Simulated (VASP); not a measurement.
# TaSe2: input slips in a phonon run and what they do, part 2 of 2

Aim: see how common mistakes in a phonon run show up, on TaSe2. The starting structure is a measured crystal structure from the Crystallography Open Database.

VASP 6.6.1.

Results so far: reference B1g (2) 271.6 cm⁻¹.

## 3. Modes with a cutoff far too low

Level of this step: LDA; plane waves and PAW (Ta_pv, Se) (VASP).

A slip made on purpose: a cutoff far too low. Against step 2 the input has ENCUT = 120 (also changed: NELM).

The input, INCAR:

```
SYSTEM = TaSe2
PREC = Accurate
ENCUT = 120
EDIFF = 1E-08
NELM = 60
ISMEAR = 1
SIGMA = 0.15
LREAL = .FALSE.
ALGO = Normal
GGA = CA
NBANDS = 29
LASPH = .TRUE.
LORBIT = 11
LWAVE = .FALSE.
LCHARG = .FALSE.
KPAR = 8
IBRION = 6
NFREE = 2
POTIM = 0.015
NSW = 1
ISIF = 2
```

The input, POSCAR:

```
TaSe2
1.0
    3.3971654232      0.0000000000      0.0000000000
   -1.6985827116      2.9420315574      0.0000000000
    0.0000000000      0.0000000000     12.2133567480
Ta Se
2 4
Direct
    0.0000000000      0.0000000000      0.7500000000
    0.0000000000      0.0000000000      0.2500000000
    0.6666666667      0.3333333333      0.8860642009
    0.3333333333      0.6666666667      0.3860642009
    0.6666666667      0.3333333333      0.6139357991
    0.3333333333      0.6666666667      0.1139357991
```

The input, KPOINTS:

```
Automatic mesh
0
Gamma
12 12 4
0 0 0
```

Potentials, in the order of the species: Ta_pv and Se (LDA family, release 64).

Run with:

```sh
> mpirun -np 8 vasp_std
```

The program printed:

```text
[banner, memory and clock lines left out]
running    8 mpi-ranks, on    1 nodes
[...]
[... a notice as in an earlier step ...]

 LDA part: xc-table for (Slater(with rela. corr.)+CA(PZ))
 , standard interpolation
 POSCAR, INCAR and KPOINTS ok, starting setup
[...]
entering main loop
       N       E                     dE             d eps       ncg     rms          rms(c)
DAV:   1     0.108397942449E+03    0.10840E+03   -0.11065E+04  4002   0.489E+02
DAV:   2    -0.468948533242E+02   -0.15529E+03   -0.15083E+03  4323   0.173E+02
DAV:   3    -0.523087546842E+02   -0.54139E+01   -0.53621E+01  3980   0.310E+01
DAV:   4    -0.523775384028E+02   -0.68784E-01   -0.68505E-01  4316   0.314E+00
[...]
DAV:  18    -0.479254400392E+02   -0.95048E-07   -0.32653E-09  2483   0.234E-04    0.942E-05
DAV:  19    -0.479254401157E+02   -0.76522E-07   -0.62919E-10  2423   0.973E-05    0.605E-05
DAV:  20    -0.479254401184E+02   -0.27185E-08   -0.18939E-10  2403   0.420E-05
   1 F= -.47925440E+02 E0= -.47923711E+02  d E =-.518637E-02
[... from here on, the cycles between the ionic steps are left out ...]
   2 F= -.47923412E+02 E0= -.47921671E+02  d E =-.522138E-02
   3 F= -.47923412E+02 E0= -.47921671E+02  d E =-.522133E-02
   4 F= -.47922478E+02 E0= -.47920725E+02  d E =-.525887E-02
   5 F= -.47922478E+02 E0= -.47920725E+02  d E =-.525887E-02
   6 F= -.47924512E+02 E0= -.47922780E+02  d E =-.519655E-02
   7 F= -.47924512E+02 E0= -.47922779E+02  d E =-.519666E-02
   8 F= -.47923507E+02 E0= -.47921701E+02  d E =-.541871E-02
   9 F= -.47923701E+02 E0= -.47922030E+02  d E =-.501391E-02
 Finite differences progress:
  Degree of freedom:   4/  4
  Displacement:        2/  2
  Total:               8/  8
```

Wall time 87 s (8 MPI ranks of AMD EPYC 7R13 (Zen 3), shared host); peak memory 2 GiB.

From OUTCAR (step 3):

```text
  Total      -55.5719691    -55.5719691    -53.9075015      0.0000000     -0.0000000     -0.0000000
  in kB     -729.4025939   -729.4025940   -707.5558427      0.0000000     -0.0000000     -0.0000000
  external PRESSURE =    -722.1203436 kB  Pullay stress =       0.0000000 kB

 POSITION                                       TOTAL-FORCE (eV/Angst)
 -----------------------------------------------------------------------------------
      0.00000      0.00000      9.16002         0.000000     -0.000000     -0.201690
      0.00000      0.00000      3.05334         0.000000     -0.000000      0.010374
      1.69858      0.98068     10.80682         0.000000     -0.000000      0.240470
     -0.00000      1.96135      4.71514        -0.000000     -0.000000     -0.012018
      1.69858      0.98068      7.49822        -0.000000     -0.000000     -0.027302
     -0.00000      1.96135      1.39154         0.000000      0.000000     -0.009834
 -----------------------------------------------------------------------------------
    total drift:                                0.000000      0.000002      0.000042

  FREE ENERGIE OF THE ION-ELECTRON SYSTEM (eV)
  ---------------------------------------------------
  free  energy   TOTEN  =       -47.9237013797 eV

  energy  without entropy=      -47.9186874746  energy(sigma->0) =      -47.92203008

[... 1 part as in an earlier step ...]

[... 2 further parts left out ...]
[key lines of the parts left out:]
E-fermi :   5.1106
```

The last energy, forces and stress in OUTCAR belong to the last displaced cell, not to that of POSCAR.

With a cutoff far too low the modes are at the top B1g (2) 304.7, A2u 285.7 cm⁻¹, at the bottom B1g (1) 40.5, E2g (1) 23.7 cm⁻¹, with 6 more of the listed ones between; the largest shift is +36.1 cm⁻¹, in A2u, from the reference.

## 4. Modes with a k mesh far too coarse

A slip made on purpose: a k mesh far too coarse. Against step 2 the input has a 1×1×1 mesh (also changed: NELM and KPAR).

INCAR: that of step 3 with these lines changed.

```diff
@@ -2,3 +2,3 @@
 PREC = Accurate
-ENCUT = 120
+ENCUT = 450
 EDIFF = 1E-08
@@ -15,3 +15,2 @@
 LCHARG = .FALSE.
-KPAR = 8
 IBRION = 6
```

POSCAR is that of step 3.

The input, KPOINTS:

```
Automatic mesh
0
Gamma
1 1 1
0 0 0
```

Run with:

```sh
> mpirun -np 8 vasp_std
```

The program printed:

```text
[banner, memory and clock lines left out]
running    8 mpi-ranks, on    1 nodes
[...]
[... a notice as in an earlier step ...]

 LDA part: xc-table for (Slater(with rela. corr.)+CA(PZ))
 , standard interpolation
|                                                                             |
|           W    W    AA    RRRRR   N    N  II  N    N   GGGG   !!!           |
|           W    W   A  A   R    R  NN   N  II  NN   N  G    G  !!!           |
|           W    W  A    A  R    R  N N  N  II  N N  N  G       !!!           |
|           W WW W  AAAAAA  RRRRR   N  N N  II  N  N N  G  GGG   !            |
|           WW  WW  A    A  R   R   N   NN  II  N   NN  G    G                |
|           W    W  A    A  R    R  N    N  II  N    N   GGGG   !!!           |
|                                                                             |
|     The number of bands has been changed from the values supplied in        |
|     The orbitals not found in the WAVECAR file will be initialized with     |
[...]
DAV:   1     0.381946828449E+03    0.38195E+03   -0.21393E+04    64   0.119E+03
DAV:   2    -0.659382242968E+01   -0.38854E+03   -0.36762E+03    88   0.322E+02
DAV:   3    -0.287806284269E+02   -0.22187E+02   -0.21753E+02    80   0.708E+01
DAV:   4    -0.292572160184E+02   -0.47659E+00   -0.47274E+00    88   0.979E+00
[...]
DAV:  16    -0.262561605157E+02    0.16812E-08   -0.10908E-06    88   0.331E-03    0.124E-03
DAV:  17    -0.262561604999E+02    0.15794E-07   -0.43350E-08    80   0.871E-04    0.602E-04
DAV:  18    -0.262561604986E+02    0.12838E-08   -0.44678E-09    56   0.295E-04
   1 F= -.26256160E+02 E0= -.26259072E+02  d E =0.873379E-02
[... from here on, the cycles between the ionic steps are left out ...]
   2 F= -.26252802E+02 E0= -.26255713E+02  d E =0.873405E-02
   3 F= -.26252802E+02 E0= -.26255713E+02  d E =0.873405E-02
   4 F= -.26256061E+02 E0= -.26258969E+02  d E =0.872448E-02
   5 F= -.26256061E+02 E0= -.26258969E+02  d E =0.872449E-02
   6 F= -.26255033E+02 E0= -.26257944E+02  d E =0.873391E-02
   7 F= -.26255033E+02 E0= -.26257944E+02  d E =0.873386E-02
   8 F= -.26176161E+02 E0= -.26179077E+02  d E =0.874857E-02
   9 F= -.26334440E+02 E0= -.26337346E+02  d E =0.871987E-02
 Finite differences progress:
  Degree of freedom:   4/  4
  Displacement:        2/  2
  Total:               8/  8
```

Run time: 18 s. Hardware: 8 MPI ranks; peak memory 0.78 GiB; 2.3 min of CPU time.

From OUTCAR (step 4):

```text
  Total       32.3901718     32.3901718     -3.7404199      0.0000000      0.0000000      0.0000000
  in kB      425.1329524    425.1329525    -49.0943913      0.0000000      0.0000000      0.0000000
  external PRESSURE =     267.0571712 kB  Pullay stress =       0.0000000 kB

 POSITION                                       TOTAL-FORCE (eV/Angst)
 -----------------------------------------------------------------------------------
      0.00000      0.00000      9.16002        -0.000000      0.000000     -0.022545
      0.00000      0.00000      3.05334         0.000000      0.000000     -0.043579
      1.69858      0.98068     10.80682        -0.000000      0.000000     -5.159168
     -0.00000      1.96135      4.71514         0.000000      0.000000     -5.268520
      1.69858      0.98068      7.49822         0.000000      0.000000      5.245005
     -0.00000      1.96135      1.39154        -0.000000     -0.000000      5.248806
 -----------------------------------------------------------------------------------
    total drift:                               -0.000000     -0.000000     -0.000008

  FREE ENERGIE OF THE ION-ELECTRON SYSTEM (eV)
  ---------------------------------------------------
  free  energy   TOTEN  =       -26.3344398353 eV

  energy  without entropy=      -26.3431597039  energy(sigma->0) =      -26.33734646

[... 1 part as in an earlier step ...]

[... 2 further parts left out ...]
[key lines of the parts left out:]
E-fermi :   5.9379
```

With a k mesh far too coarse the modes are at the top E1u 310.3, E2g (2) 308.9 cm⁻¹, at the bottom E2g (1) 27.7, B1g (1) -104.1 cm⁻¹, with 6 more of the listed ones between; B1g (1), real with the reference, turns imaginary. Imaginary, given as negative numbers: B1g (1).

## 5. Modes with low precision and real-space projectors

A slip made on purpose: low precision and real-space projectors. Against step 2 the input has PREC = Low and LREAL = Auto (also changed: NELM).

The input, INCAR:

```
SYSTEM = TaSe2
PREC = Low
ENCUT = 450
EDIFF = 1E-08
NELM = 60
ISMEAR = 1
SIGMA = 0.15
LREAL = Auto
ALGO = Normal
GGA = CA
NBANDS = 29
LASPH = .TRUE.
LORBIT = 11
LWAVE = .FALSE.
LCHARG = .FALSE.
KPAR = 8
IBRION = 6
NFREE = 2
POTIM = 0.015
NSW = 1
ISIF = 2
```

POSCAR is that of step 4.

The input, KPOINTS:

```
Automatic mesh
0
Gamma
12 12 4
0 0 0
```

Run with:

```sh
> mpirun -np 8 vasp_std
```

The program printed:

```text
[banner, memory and clock lines left out]
running    8 mpi-ranks, on    1 nodes
[...]
[... a notice as in an earlier step ...]

|                                                                             |
|               ----> ADVICE to this user running VASP <----                  |
|                                                                             |
|     You have a (more or less) 'small supercell' and for smaller cells       |
|     it is recommended to use the reciprocal-space projection scheme!        |
|     The real-space optimization is not efficient for small cells and it     |
|     is also less accurate ...                                               |
|     Therefore, set LREAL=.FALSE. in the INCAR file.                         |
|                                                                             |

 LDA part: xc-table for (Slater(with rela. corr.)+CA(PZ))
 , standard interpolation
 POSCAR, INCAR and KPOINTS ok, starting setup
[...]
entering main loop
[...]
DAV:   1     0.317818040138E+03    0.31782E+03   -0.21398E+04  3506   0.131E+03
DAV:   2    -0.301363144732E+02   -0.34795E+03   -0.33784E+03  4102   0.325E+02
DAV:   3    -0.490962709479E+02   -0.18960E+02   -0.18641E+02  4143   0.695E+01
DAV:   4    -0.494735869627E+02   -0.37732E+00   -0.37499E+00  4148   0.961E+00
[...]
DAV:  15    -0.473760920669E+02   -0.26055E-07   -0.17716E-07  4428   0.174E-03    0.216E-03
DAV:  16    -0.473760920343E+02    0.32608E-07   -0.11440E-07  4188   0.179E-03    0.270E-04
DAV:  17    -0.473760920337E+02    0.54843E-09   -0.78467E-09  2473   0.423E-04
   1 F= -.47376092E+02 E0= -.47375364E+02  d E =-.218288E-02
[... from here on, the cycles between the ionic steps are left out ...]
   2 F= -.47374457E+02 E0= -.47373709E+02  d E =-.224648E-02
   3 F= -.47374457E+02 E0= -.47373708E+02  d E =-.224646E-02
   4 F= -.47373621E+02 E0= -.47372876E+02  d E =-.223610E-02
   5 F= -.47373621E+02 E0= -.47372876E+02  d E =-.223602E-02
   6 F= -.47373463E+02 E0= -.47372728E+02  d E =-.220359E-02
   7 F= -.47373463E+02 E0= -.47372729E+02  d E =-.220366E-02
   8 F= -.47362211E+02 E0= -.47361358E+02  d E =-.255888E-02
   9 F= -.47386503E+02 E0= -.47385885E+02  d E =-.185448E-02
 Finite differences progress:
  Degree of freedom:   4/  4
  Displacement:        2/  2
  Total:               8/  8
```

Run time: 7 min. Hardware: 8 MPI ranks; peak memory 6.8 GiB.

Parts of OUTCAR (step 5):

```text
  Total        0.4700615      0.4700615      1.5833730      0.0000000      0.0000000     -0.0000000
  in kB        6.1697304      6.1697304     20.7823544      0.0000000      0.0000000     -0.0000000
  external PRESSURE =      11.0406051 kB  Pullay stress =       0.0000000 kB

 POSITION                                       TOTAL-FORCE (eV/Angst)
 -----------------------------------------------------------------------------------
      0.00000      0.00000      9.16002         0.000000     -0.000000     -0.212635
      0.00000      0.00000      3.05334         0.000000     -0.000000     -0.046455
      1.69858      0.98068     10.80682        -0.000000      0.000000     -0.500586
     -0.00000      1.96135      4.71514         0.000000     -0.000000     -1.047568
      1.69858      0.98068      7.49822         0.000000     -0.000000      0.893514
     -0.00000      1.96135      1.39154        -0.000000     -0.000000      0.913729
 -----------------------------------------------------------------------------------
    total drift:                                0.000003      0.000006      0.338745

  FREE ENERGIE OF THE ION-ELECTRON SYSTEM (eV)
  ---------------------------------------------------
  free  energy   TOTEN  =       -47.3865026869 eV

  energy  without entropy=      -47.3846482061  energy(sigma->0) =      -47.38588453

[... 2 parts as in an earlier step ...]

[... 1 further part left out ...]
[key lines of the parts left out:]
E-fermi :   4.8242
```

Three frequencies should lie near zero, those of the translations, and here fewer than three do (the smallest in size are -10.3, -21.7 and -21.7 cm⁻¹), so no mode of this run is used. As printed, the frequencies run from -93.9 to 254.3 cm⁻¹, imaginary ones as negative numbers.

## 6. Comparison

```tsv
run	ended	B1g (2)	A2u	A1g	B2u	E2u	E1g	B1g (1)	E2g (1)	imaginary modes, each partner counted	core minutes
reference	converged	271.6	249.6	237.2	229.0	140.5	138.5	45.4	27.2	0	102.0
a cutoff far too low	converged	304.7	285.7	258.3	247.7	164.1	160.5	40.5	23.7	0	11.6
a k mesh far too coarse	converged	156.9	166.4	204.0	158.8	133.4	132.6	-104.1	27.7	1	2.43
low precision and real-space projectors	finished, not usable	-	-	-	-	-	-	-	-	-	55.8
```

Modes are in cm⁻¹, degenerate ones as one, matched between runs by symmetry and order. A number in brackets counts the listed modes of one symmetry from the lowest. The symmetry labels come from an automatic analysis and can be wrong where levels nearly coincide. Between the highest four and the lowest four, 2 more are left out. Core minutes are wall time times ranks of the run shown, on a shared host.

## 7. Outcome

```yaml
b1g_2_reference: 271.6 cm⁻¹
e2g_1_reference: 27.2 cm⁻¹
b1g_2_a_cutoff_far_too_low: 304.7 cm⁻¹
e2g_1_a_cutoff_far_too_low: 23.7 cm⁻¹
b1g_2_a_k_mesh_far_too_coarse: 156.9 cm⁻¹
e2g_1_a_k_mesh_far_too_coarse: 27.7 cm⁻¹
run_with_low_precision_and_real_space_projectors: finished, not usable
```

**Reading.** Finished, but so rough that the translations don't all come out near zero: low precision and real-space projectors. Finished, but with signs in the output that stand out against the reference: a cutoff far too low, with modes off by up to +36 cm⁻¹, in A2u (signs: a pressure of -72.5 GPa on the undisplaced cell); a k mesh far too coarse, with B1g (1) turned imaginary (signs: a pressure of 26.7 GPa on the undisplaced cell, forces of up to 5.28 eV/Å on the undisplaced atoms and imaginary modes). Further runs on this material are not shown.

[Lines on the potential files, build, host, timing and source positions are cut from VASP's logs without a mark.]

[Logs are printed without paths, hosts, clocks, repeated set-up lines and the standing remarks that a program may print on its own settings, such as how far it seeks lower states.]

[Hosts, paths, dates, database ids (printed as entryN), source tags and the programs' standing remarks are cut or masked in the printed files.]
